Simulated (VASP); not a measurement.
# SbAs (R3m) in VASP: single point with r2SCAN

Aim: the single point of SbAs with r2SCAN.

Program: VASP 6.6.1. These are calculated values, not measurements. Logs are shortened: lines on timing, memory, paths and dates and some standing lists are left out, and cuts for length are marked.

### 1 The cell of the first run

It takes space group R3m (No. 160, trigonal). The conventional cell has a = 4.065 Å, b = 4.065 Å, c = 11.150 Å, α = 90.00°, β = 90.00°, γ = 120.00°. Sb (site symmetry 3m) has 6 As at 2.72 to 3.31 Å within 3.6 Å. Within 3.6 Å of As (site symmetry 3m) lie 6 Sb at 2.72 to 3.31 Å.

### 2 Single point, r2SCAN

File POSCAR:

```
SbAs
1.0
    2.0327140216      1.1735879875      3.7165940000
   -2.0327140216      1.1735879875      3.7165940000
    0.0000000000     -2.3471759751      3.7165940000
Sb As
1 1
Direct
    0.2283872755      0.2283872755      0.2283872755
    0.7716107245      0.7716107245      0.7716107245
```

File INCAR.step1:

```
ALGO = Normal
EDIFF = 1E-5
ENCUT = 660
GGA = PE
GGA_COMPAT = False
ISMEAR = -1
LASPH = True
LCHARG = False
LREAL = False
LWAVE = True
NBANDS = 22
NELM = 120
PREC = Accurate
SIGMA = 0.1
```

File INCAR.step2:

```
ALGO = Normal
EDIFF = 1E-6
ENCUT = 660
GGA_COMPAT = False
ISIF = 2
ISMEAR = -1
ISTART = 1
LASPH = True
LCHARG = True
LELF = True
LMIXTAU = True
LREAL = False
LVHAR = True
LWAVE = False
METAGGA = R2SCAN
NBANDS = 22
NELM = 120
PREC = Accurate
SIGMA = 0.1
```

File KPOINTS:

```
k-points
0
Gamma
  6 6 6
```

Potentials or basis: VASP PAW PBE potentials, release 64 (Sb_d_GW, As_d).

Command:

```bash
cat potpaw_PBE.64/Sb_d_GW/POTCAR potpaw_PBE.64/As_d/POTCAR > POTCAR
cp INCAR.step1 INCAR
mpirun -np 1 vasp_std > vasp.out
cp INCAR.step2 INCAR
mpirun -np 1 vasp_std > vasp.out
```

OUTCAR:

```text
EDIFF = 1E-6
   ENCUT = 660
   ISIF = 2
   ISMEAR = -1
   ISTART = 1
   LASPH = True
   LREAL = False
   METAGGA = R2SCAN
   NELM = 120
   PREC = Accurate

 ion  position               nearest neighbor table
   1  0.228  0.228  0.228-   2 2.72   2 2.72   2 2.72
   2  0.772  0.772  0.772-   1 2.72   1 2.72   1 2.72

  LATTYP: Found a trigonal (rhomboedric) cell.
 ALAT       =     4.3957145061
 COS(alpha) =     0.5723154069

  Lattice vectors:

 A1 = (   2.0327140216,   1.1735879875,   3.7165940000)
 A2 = (  -2.0327140216,   1.1735879875,   3.7165940000)
 A3 = (   0.0000000000,  -2.3471759751,   3.7165940000)

Analysis of symmetry for initial positions (statically):
=====================================================================
 Subroutine PRICEL returns:
 Original cell was already a primitive cell.

 Routine SETGRP: Setting up the symmetry group for a
 trigonal (rhombohedral) supercell.

 Subroutine GETGRP returns: Found  6 space group operations
 (whereof  6 operations were pure point group operations)
 out of a pool of 12 trial point group operations.

The static configuration has the point symmetry C_3v.

Analysis of symmetry for dynamics (positions and initial velocities):
=====================================================================
 Subroutine PRICEL returns:
 Original cell was already a primitive cell.

 Routine SETGRP: Setting up the symmetry group for a
 trigonal (rhombohedral) supercell.

 Subroutine GETGRP returns: Found  6 space group operations
 (whereof  6 operations were pure point group operations)
 out of a pool of 12 trial point group operations.

The dynamic configuration has the point symmetry C_3v.

 Subroutine INISYM returns: Found  6 space group operations
 (whereof  6 operations are pure point group operations),
 and found     1 'primitive' translations

----------------------------------------------------------------------------------------

                                     Primitive cell

  volume of cell :      53.1971

  direct lattice vectors                    reciprocal lattice vectors
     2.032714022  1.173587987  3.716594000     0.245976559  0.142014632  0.089687852
    -2.032714022  1.173587987  3.716594000    -0.245976559  0.142014632  0.089687852
     0.000000000 -2.347175975  3.716594000     0.000000000 -0.284029265  0.089687852

  length of vectors
[... 70 lines left out ...]
   NGX,Y,Z   is equivalent  to a cutoff of  15.13, 15.13, 15.13 a.u.
   NGXF,Y,Z  is equivalent  to a cutoff of  30.26, 30.26, 30.26 a.u.
 SYSTEM =  unknown system
   PREC   = accura    normal or accurate (medium, high low for compatibility)
   ISTART =      1    job   : 0-new  1-cont  2-samecut
   ICHARG =      0    charge: 1-file 2-atom 10-const
   ISPIN  =      1    spin polarized calculation?
   LNONCOLLINEAR =      F non collinear calculations
   LSORBIT =      F    spin-orbit coupling
   LASPH  =      T    aspherical Exc in radial PAW
   ENCUT  =  660.0 eV  48.51 Ry    6.96 a.u.   9.21  9.21  9.21*2*pi/ulx,y,z
   NELM   =    120;   NELMIN=  2; NELMDL=  0     # of ELM steps
   EDIFF  = 0.1E-05   stopping-criterion for ELM
   LREAL  =      F    real-space projection
[... 7 lines left out ...]
   TEBEG  =    0.0;   TEEND  =   0.0 temperature during run
   PSTRESS=    0.0 pullay stress
   NELECT =      30.0000    total number of electrons
   NUPDOWN=      -1.0000    fix difference up-down
   EMIN   =  10.00;   EMAX   =-10.00  energy-range for DOS
   EFERMI =   0.00;   METHOD = LEGACY
   ISMEAR =    -1;   SIGMA  =   0.10  broadening in eV -4-tet -1-fermi 0-gaus
   EFERMI_NEDOS =   21; number of points for ismear=-14 and -15
   IALGO  =     38    algorithm
   IMIX   =      4    mixing-type and parameters
     AMIX     =   0.40;   BMIX     =  1.00
     AMIX_MAG =   1.60;   BMIX_MAG =  1.00
  volume/ion in A,a.u.               =      26.60       179.50
  Fermi-wavevector in a.u.,A,eV,Ry     =   1.352547  2.555944 24.890285  1.829384
  Thomas-Fermi vector in A             =   2.479877
   LORBIT       =      0    0 simple, 1 ext, 2 COOP (PROOUT), +10 PAW based schemes
   METAGGA = R2SCAN    functional components
   LHFCALC =     F    Hartree Fock is set to
   AEXX    =    0.0000 exact exchange contribution
   IVDW    =     0    specifies the selected vdW correction
   LEPSILON=     F    determine dielectric tensor
   LRPA    =     F    only Hartree local field effects (RPA)
 non-spin polarized calculation
  energy-cutoff  :      660.00
  volume of cell :       53.20
 maximum number of plane-waves:      2074
 NGX is ok and might be reduce to    40
   NGX = 19   NGY = 19   NGZ = 19

 number of electron      30.0000004 magnetization

 Free energy of the ion-electron system (eV)
  ---------------------------------------------------
  ext. energy  EPLUGINS =         0.00000000
  ---------------------------------------------------
  free energy    TOTEN  =       -40.51197059 eV

  energy without entropy =      -40.50607667  energy(sigma->0) =      -40.50902363

 E-fermi :   4.3376     XC(G=0): -10.8698

 val. band max:        4.3050529548   @ k =   0.3333   0.1667   0.1667
 cond. band min:       5.0044016713   @ k =   0.5000  -0.0000   0.0000
 fundamental gap:      0.6993487166
 Fermi energy:         4.3375705822

 k-point     1 :       0.0000    0.0000    0.0000
  band No.  band energies     occupation
      1     -32.5175      2.00000
      2     -32.5175      2.00000
      3     -32.4990      2.00000
      4     -32.4990      2.00000
      5     -32.4893      2.00000
      6     -25.9651      2.00000
[... 589 lines left out ...]
     21      15.5615      0.00000
     22      16.6809      0.00000

 [... further k-points ...]

------------------------ aborting loop because EDIFF is reached ----------------------------------------

  FORCE on cell =-STRESS in cart. coord.  units (eV):
  Direction    XX          YY          ZZ          XY          YZ          ZX
  --------------------------------------------------------------------------------------
  -------------------------------------------------------------------------------------
  Total        0.0337396      0.0337396      0.0012775      0.0000000     -0.0000000      0.0000000
  in kB        1.0161598      1.0161598      0.0384767      0.0000000     -0.0000000      0.0000000
  external PRESSURE =       0.6902654 kB  Pullay stress =       0.0000000 kB

 VOLUME and BASIS-vectors are now :
 -----------------------------------------------------------------------------
  energy-cutoff  :      660.00
  volume of cell :       53.20
      direct lattice vectors                 reciprocal lattice vectors
     2.032714022  1.173587987  3.716594000     0.245976559  0.142014632  0.089687852
    -2.032714022  1.173587987  3.716594000    -0.245976559  0.142014632  0.089687852
     0.000000000 -2.347175975  3.716594000     0.000000000 -0.284029265  0.089687852

 POSITION                                       TOTAL-FORCE (eV/Angst)
 -----------------------------------------------------------------------------------
      0.00000     -0.00000      2.54647         0.000000     -0.000000      0.008780
      0.00000     -0.00000      8.60329         0.000000      0.000000     -0.008780
 -----------------------------------------------------------------------------------
    total drift:                               -0.000000     -0.000000      0.002608

  FREE ENERGIE OF THE ION-ELECTRON SYSTEM (eV)
  ---------------------------------------------------
  free  energy   TOTEN  =       -40.5119705893 eV

  energy  without entropy=      -40.5060766708  energy(sigma->0) =      -40.50902363
```

Run time: 3 min. Hardware: 1 thread of Intel Xeon Platinum 8488C (Sapphire Rapids), shared host; peak memory 0.3 GiB.

Results:

* Free energy: -40.5120 eV
* Pressure: 0.1 GPa
* Largest force: 0.009 eV/Å
* Band gap on the k mesh: zero (bands 15 and 16 overlap by 0.18 eV)

Forces on the atoms (eV/Å):
```
Sb   0.000  0.000  0.009
As   0.000  0.000 -0.009
```

Caveat: the PAW data sets were made with another functional, which shifts forces and pressure a little; spin-orbit coupling is left out, which moves the levels of the heavy elements.
